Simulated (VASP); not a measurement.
# Si12HCN15 (a cell with a defect) in VASP: a series of runs

Si12HCN15 (a cell with a defect) is run at these levels: PBE; tasks: single point.

Program: VASP 6.6.1. These are calculated values, not measurements. Logs are shortened: lines on timing, memory, paths and dates and some standing lists are left out, and cuts for length are marked.

### 1 The cell of the first run

The cell holds a defect, 29 atoms: a = 7.663 Å, b = 7.663 Å, c = 5.852 Å, α = 90.00°, β = 90.00°, γ = 120.00°.

### 2 Single point, PBE, collinear spin

The input, INCAR:

```
SYSTEM = Si12HCN15
PREC = Accurate
ENCUT = 520
EDIFF = 1E-6
ISMEAR = -1
SIGMA = 0.01
LREAL = .FALSE.
LASPH = .TRUE.
NELM = 200
ALGO = Normal
ISIF = 2
LWAVE = .FALSE.
LCHARG = .FALSE.
ISPIN = 2
MAGMOM = 0 0 0 0.01 0 0 0.01 0 0 0 0 0 0.01 0.02 0 0.05 0 0 0.06 0 0.02 0.01 0.05 0 0 0 0.01 0.08 0.41
LORBIT = 11
NUPDOWN = 1.0
GGA = PE
NELECT = 129.0
NBANDS = 88
GGA_COMPAT = .FALSE.
```

The input, KPOINTS:

```
regular mesh
0
G
  1 1 1
  0 0 0
```

The input, POSCAR:

```
Si12HCN15
1.0
    7.6633883346      0.0000000000      0.0000000000
   -3.8316941673      6.6366889768      0.0000000000
    0.0000000000      0.0000000000      5.8522779955
Si N C H
12 15 1 1
Direct
    0.2266477663      0.8370077014      0.3747131361
    0.4013775527      0.2343635852      0.1307742593
    0.8202750062      0.5939702111      0.1256876039
    0.1731324989      0.4175462200      0.3737540779
    0.5873874428      0.7674068953      0.3737860193
    0.7703915492      0.1803687793      0.1232005404
    0.2235488038      0.8227385898      0.8748983253
    0.4011285135      0.2338548498      0.6219113009
    0.8202820380      0.5940903538      0.6259930393
    0.1761538706      0.4092761331      0.8731101169
    0.5926375930      0.7723184945      0.8736407893
    0.7700476187      0.1803556929      0.6268114031
    0.3307211606      0.6818526751      0.3706925905
    0.6656660348      0.3346963160      0.1196307682
    0.9637673242      0.6712934371      0.3758559990
    0.2838983030      0.9685793514      0.1174021091
    0.6709278692      0.7072050550      0.1228902400
    0.0283972891      0.3437482523      0.1199883488
    0.7075327100      0.0343757676      0.3746484075
    0.3331424191      0.6708491656      0.8707935928
    0.6653963354      0.3347720531      0.6373204856
    0.9628710587      0.6689648285      0.8760462182
    0.2840483158      0.9679467496      0.6330984421
    0.6721177205      0.7082787787      0.6248694627
    0.3283548287      0.3022754614      0.8759518758
    0.0280152112      0.3441233244      0.6265296802
    0.7013370069      0.0333678799      0.8746749858
    0.3347545511      0.3193317473      0.3764869113
    0.4982896810      0.1308876860      0.3759232163
```

Potentials or basis: VASP PAW PBE potentials, release 64 (Si, N, C, H).

Launch:

```
$ cat potpaw_PBE.64/Si/POTCAR potpaw_PBE.64/N/POTCAR potpaw_PBE.64/C/POTCAR potpaw_PBE.64/H/POTCAR > POTCAR
$ mpirun -np 1 vasp_gam > vasp.out
```

OUTCAR:

```text
SYSTEM = Si12HCN15
   PREC = Accurate
   ENCUT = 520
   EDIFF = 1E-6
   ISMEAR = -1
   LREAL = .FALSE.
   LASPH = .TRUE.
   NELM = 200
   ISIF = 2
   ISPIN = 2
   LORBIT = 11
   NUPDOWN = 1.0
   GGA = PE
   NELECT = 129.0

 ion  position               nearest neighbor table
   1  0.227  0.837  0.375-  13 1.73  16 1.74  23 1.75  15 1.76   7 2.93   7 2.93   2 3.00   8 3.01
                             4 3.03   5 3.07   3 3.08   9 3.09
   2  0.401  0.234  0.131-  28 1.76  25 1.76  16 1.77  14 1.77  29 1.96   8 2.87   8 2.98   1 3.00
                             3 3.01   6 3.06  10 3.06   4 3.08   7 3.12
   3  0.820  0.594  0.126-  14 1.73  22 1.74  15 1.75  17 1.75   9 2.92   9 2.93   6 3.00   2 3.01
                             7 3.06   5 3.07  11 3.08   1 3.08
   4  0.173  0.418  0.374-  28 1.74  13 1.77  26 1.77  18 1.77  10 2.92  10 2.93   5 2.96   1 3.03
                             6 3.06  12 3.07   2 3.08   8 3.10
   5  0.587  0.767  0.374-  13 1.73  17 1.75  24 1.76  19 1.77  11 2.93  11 2.93   4 2.96   1 3.07
                             3 3.07   9 3.08   6 3.11  12 3.12
   6  0.770  0.180  0.123-  14 1.73  18 1.73  27 1.75  19 1.76  12 2.91  12 2.95   3 3.00   2 3.06
                             4 3.06  10 3.07  11 3.08   5 3.11
   7  0.224  0.823  0.875-  23 1.71  16 1.72  22 1.74  20 1.74   1 2.93   1 2.93  10 3.00  11 3.04
                             9 3.05   3 3.06   8 3.11   2 3.12
   8  0.401  0.234  0.622-  28 1.76  25 1.76  23 1.77  21 1.77  29 1.96   2 2.87   2 2.98   1 3.01
                             9 3.01  10 3.04  12 3.05   4 3.10   7 3.11
   9  0.820  0.594  0.626-  21 1.73  22 1.74  24 1.75  15 1.75   3 2.92   3 2.93  12 3.00   8 3.01
                             7 3.05  11 3.06   5 3.08   1 3.09
  10  0.176  0.409  0.873-  25 1.73  18 1.75  26 1.75  20 1.75   4 2.92   4 2.93   7 3.00  11 3.01
                             8 3.04   2 3.06  12 3.06   6 3.07
  11  0.593  0.772  0.874-  20 1.74  27 1.74  24 1.74  17 1.74   5 2.93   5 2.93  10 3.01   7 3.04
                             9 3.06  12 3.08   3 3.08   6 3.08
  12  0.770  0.180  0.627-  21 1.73  26 1.73  27 1.75  19 1.77   6 2.91   6 2.95   9 3.00   8 3.05
                            10 3.06   4 3.07  11 3.08   5 3.12
  13  0.331  0.682  0.371-   1 1.73   5 1.73   4 1.77
  14  0.666  0.335  0.120-   6 1.73   3 1.73   2 1.77
  15  0.964  0.671  0.376-   9 1.75   3 1.75   1 1.76
  16  0.284  0.969  0.117-   7 1.72   1 1.74   2 1.77
  17  0.671  0.707  0.123-  11 1.74   3 1.75   5 1.75
  18  0.028  0.344  0.120-   6 1.73  10 1.75   4 1.77
[... 8 lines left out ...]
  27  0.701  0.033  0.875-  11 1.74  12 1.75   6 1.75
  28  0.335  0.319  0.376-   4 1.74   8 1.76   2 1.76
  29  0.498  0.131  0.376-   2 1.96   8 1.96

  LATTYP: Found a hexagonal cell.
 ALAT       =     7.6633883346
 C/A-ratio  =     0.7636671587

  Lattice vectors:

 A1 = (   7.6633883346,   0.0000000000,   0.0000000000)
 A2 = (  -3.8316941673,   6.6366889768,   0.0000000000)
 A3 = (   0.0000000000,   0.0000000000,   5.8522779955)

Analysis of symmetry for initial positions (statically):
=====================================================================
 Subroutine PRICEL returns:
 Original cell was already a primitive cell.

 Routine SETGRP: Setting up the symmetry group for a
 hexagonal supercell.

 Subroutine GETGRP returns: Found  1 space group operations
 (whereof  1 operations were pure point group operations)
 out of a pool of 24 trial point group operations.

The static configuration has the point symmetry C_1 .

Analysis of symmetry for dynamics (positions and initial velocities):
=====================================================================
 Subroutine PRICEL returns:
 Original cell was already a primitive cell.

 Routine SETGRP: Setting up the symmetry group for a
 hexagonal supercell.

 Subroutine GETGRP returns: Found  1 space group operations
 (whereof  1 operations were pure point group operations)
 out of a pool of 24 trial point group operations.

The dynamic configuration has the point symmetry C_1 .

Analysis of structural, dynamic, and magnetic symmetry:
=====================================================================
 Subroutine PRICEL returns:
 Original cell was already a primitive cell.

 Routine SETGRP: Setting up the symmetry group for a
 hexagonal supercell.

 Subroutine GETGRP returns: Found  1 space group operations
 (whereof  1 operations were pure point group operations)
 out of a pool of 24 trial point group operations.
[... 119 lines left out ...]
   NGX,Y,Z   is equivalent  to a cutoff of  13.02, 13.02, 13.64 a.u.
   NGXF,Y,Z  is equivalent  to a cutoff of  26.03, 26.03, 27.27 a.u.
 SYSTEM =  Si12HCN15
   PREC   = accura    normal or accurate (medium, high low for compatibility)
   ISTART =      0    job   : 0-new  1-cont  2-samecut
   ICHARG =      2    charge: 1-file 2-atom 10-const
   ISPIN  =      2    spin polarized calculation?
   LNONCOLLINEAR =      F non collinear calculations
   LSORBIT =      F    spin-orbit coupling
   LASPH  =      T    aspherical Exc in radial PAW
   ENCUT  =  520.0 eV  38.22 Ry    6.18 a.u.  14.25 14.25 10.88*2*pi/ulx,y,z
   NELM   =    200;   NELMIN=  2; NELMDL= -5     # of ELM steps
   EDIFF  = 0.1E-05   stopping-criterion for ELM
   LREAL  =      F    real-space projection
   EDIFFG = 0.1E-04   stopping-criterion for IOM
   NSW    =      0    number of steps for IOM
   IBRION =     -1    ionic relax: 0-MD 1-quasi-New 2-CG
   NFREE  =      0    steps in history (QN), initial steepest desc. (CG)
   ISIF   =      2    stress and relaxation
   ISYM   =      2    0-nonsym 1-usesym 2-fastsym
   POTIM  = 0.5000    time-step for ionic-motion
   TEBEG  =    0.0;   TEEND  =   0.0 temperature during run
   PSTRESS=    0.0 pullay stress
   NELECT =     129.0000    total number of electrons
   NUPDOWN=       1.0000    fix difference up-down
   EMIN   =  10.00;   EMAX   =-10.00  energy-range for DOS
   EFERMI =   0.00;   METHOD = LEGACY
   ISMEAR =    -1;   SIGMA  =   0.01  broadening in eV -4-tet -1-fermi 0-gaus
   EFERMI_NEDOS =   21; number of points for ismear=-14 and -15
   IALGO  =     38    algorithm
   IMIX   =      4    mixing-type and parameters
     AMIX     =   0.40;   BMIX     =  1.00
     AMIX_MAG =   1.60;   BMIX_MAG =  1.00
  volume/ion in A,a.u.               =      10.26        69.26
  Fermi-wavevector in a.u.,A,eV,Ry     =   1.238908  2.341196 20.883481  1.534893
  Thomas-Fermi vector in A             =   2.373413
   LORBIT       =     11    0 simple, 1 ext, 2 COOP (PROOUT), +10 PAW based schemes
   GGA     = PE    functional components
   LHFCALC =     F    Hartree Fock is set to
   AEXX    =    0.0000 exact exchange contribution
   IVDW    =     0    specifies the selected vdW correction
   LEPSILON=     F    determine dielectric tensor
   LRPA    =     F    only Hartree local field effects (RPA)
 spin polarized calculation
  energy-cutoff  :      520.00
  volume of cell :      297.64
 maximum number of plane-waves:      3980
 NGX is ok and might be reduce to    60
   NGX = 29   NGY = 29   NGZ = 21

 number of electron     128.9999995 magnetization       1.0000000

 Free energy of the ion-electron system (eV)
  ---------------------------------------------------
  ext. energy  EPLUGINS =         0.00000000
  ---------------------------------------------------
  free energy    TOTEN  =      -215.02314245 eV

  energy without entropy =     -215.02314245  energy(sigma->0) =     -215.02314245

 E-fermi :   7.4906     XC(G=0): -10.7968

 val. band max:        7.3441761670   @ k =   0.0000   0.0000   0.0000
 cond. band min:       8.1712941277   @ k =   0.0000   0.0000   0.0000
 fundamental gap:      0.8271179607
 Fermi energy:         7.5959125705

 spin component 1

 k-point     1 :       0.0000    0.0000    0.0000
  band No.  band energies     occupation
      1     -11.4778      1.00000
      2     -10.1526      1.00000
      3      -9.8845      1.00000
      4      -9.4736      1.00000
      5      -9.3353      1.00000
      6      -9.1442      1.00000
[... 68 lines left out ...]
     75      12.5857      0.00000
     76      13.4597      0.00000
 Fermi energy:         7.4906293964

 spin component 2

 k-point     1 :       0.0000    0.0000    0.0000
  band No.  band energies     occupation
      1     -11.4476      1.00000
      2     -10.1149      1.00000
      3      -9.8684      1.00000
      4      -9.4496      1.00000
      5      -9.2841      1.00000
      6      -9.1243      1.00000
[... 68 lines left out ...]
     75      12.6227      0.00000
     76      13.5584      0.00000
 [bands above 76 left out]

------------------------ aborting loop because EDIFF is reached ----------------------------------------

  FORCE on cell =-STRESS in cart. coord.  units (eV):
  Direction    XX          YY          ZZ          XY          YZ          ZX
  --------------------------------------------------------------------------------------
  -------------------------------------------------------------------------------------
  Total       10.5695026      7.9705379     39.0246880     -0.7991758     -0.3010302     -0.2795897
  in kB       56.8941854     42.9043145    210.0645533     -4.3018539     -1.6204043     -1.5049931
  external PRESSURE =     103.2876844 kB  Pullay stress =       0.0000000 kB

 VOLUME and BASIS-vectors are now :
 -----------------------------------------------------------------------------
  energy-cutoff  :      520.00
  volume of cell :      297.64
      direct lattice vectors                 reciprocal lattice vectors
     7.663388335  0.000000000  0.000000000     0.130490581  0.075338772  0.000000000
    -3.831694167  6.636688977  0.000000000     0.000000000  0.150677545  0.000000000
     0.000000000  0.000000000  5.852277995     0.000000000  0.000000000  0.170873633

 POSITION                                       TOTAL-FORCE (eV/Angst)
 -----------------------------------------------------------------------------------
     -1.47027      5.55496      2.19293        -0.125182      0.524646      0.043677
      2.17790      1.55540      0.76533         0.003275      0.084921     -0.184390
      4.01017      3.94200      0.73556         0.192834      0.115453     -0.199199
     -0.27313      2.77112      2.18731        -0.530792     -0.289891     -0.060071
      1.56091      5.09304      2.18750         0.459188     -0.135110     -0.004064
      5.21269      1.19705      0.72100         0.075560     -0.138072     -0.085135
[... 21 lines left out ...]
      1.34177      2.11931      2.20331         0.456634     -0.173713     -0.062301
      3.31707      0.86866      2.20001        -0.141577     -0.165799      0.000675
 -----------------------------------------------------------------------------------
    total drift:                               -0.000314      0.000523     -0.000021

  FREE ENERGIE OF THE ION-ELECTRON SYSTEM (eV)
  ---------------------------------------------------
  free  energy   TOTEN  =      -215.0231424503 eV

  energy  without entropy=     -215.0231424503  energy(sigma->0) =     -215.02314245

 total charge

# of ion       s       p       d       tot
------------------------------------------
    1        0.665   0.969   0.000   1.634
    2        0.678   0.980   0.000   1.658
    3        0.667   0.970   0.000   1.637
    4        0.687   0.986   0.000   1.673
    5        0.662   0.950   0.000   1.612
    6        0.669   0.970   0.000   1.639
[... 21 lines left out ...]
   28        0.839   1.822   0.000   2.661
   29        0.487   0.016   0.000   0.503
--------------------------------------------------
tot         27.535  54.689   0.000  82.224

 magnetization (x)

# of ion       s       p       d       tot
------------------------------------------
    1       -0.001   0.001   0.000   0.000
    2        0.003  -0.000   0.000   0.002
    3        0.000   0.002   0.000   0.003
    4        0.002   0.008   0.000   0.010
    5       -0.000   0.002   0.000   0.002
    6        0.000   0.000   0.000   0.001
[... 21 lines left out ...]
   28        0.004   0.066   0.000   0.070
   29        0.233   0.002   0.000   0.235
--------------------------------------------------
tot          0.286   0.283   0.000   0.569
```

Run time: 95 s. Hardware: 1 thread of Intel Xeon (Emerald Rapids), shared host; peak memory 0.53 GiB.

What came out:

```yaml
Free_energy: -215.0231 eV
Largest_force: 0.647 eV/Å
Net_moment: 1.00 μB per cell
Site_moments: Si +0.00, +0.01, +0.02, -0.00 (each value once); N +0.01, +0.02, +0.00, +0.05, -0.00 (each value once); C +0.07; H +0.23 μB
Valence_electrons_inside_the_program's_atomic_spheres: Si 1.63, 1.66, 1.64, 1.67, 1.61, 1.68 (each value once); N 3.96, 3.95, 3.92, 3.97 (each value once); C 2.66; H 0.50
```

Forces in eV/Å, atoms in the order of the input:
```
Si  -0.125  0.525  0.044
Si   0.003  0.085 -0.184
Si   0.193  0.115 -0.199
Si  -0.531 -0.290 -0.060
Si   0.459 -0.135 -0.004
Si   0.076 -0.138 -0.085
Si  -0.262  0.143  0.056
Si   0.047  0.095  0.152
Si   0.230  0.084  0.198
Si  -0.390 -0.136  0.053
Si   0.457 -0.189  0.026
Si   0.045 -0.120  0.011
N    0.126 -0.004  0.129
N   -0.057 -0.098  0.064
N   -0.420 -0.108 -0.037
N   -0.055 -0.391  0.107
N   -0.497  0.333 -0.005
N    0.439  0.125  0.051
N    0.097  0.565  0.027
N    0.040 -0.066  0.120
N   -0.036 -0.099 -0.275
N   -0.380 -0.123 -0.050
N   -0.087 -0.336 -0.237
N   -0.557  0.326  0.053
N    0.425 -0.457 -0.020
N    0.433  0.112  0.090
N    0.010  0.523  0.037
C    0.457 -0.174 -0.062
H   -0.142 -0.166  0.001
```

Caveat: the k points lie up to 1.07 Å⁻¹ apart, too coarse for converged energies, forces and pressures; the cell carries a net charge on a neutralising background, which shifts energy and pressure; the cell is charged against a uniform background, so pressure and absolute levels hang on convention; the total moment is fixed, so each spin has its own Fermi level and the state may be an excited one.

[end of part 1 of 2]
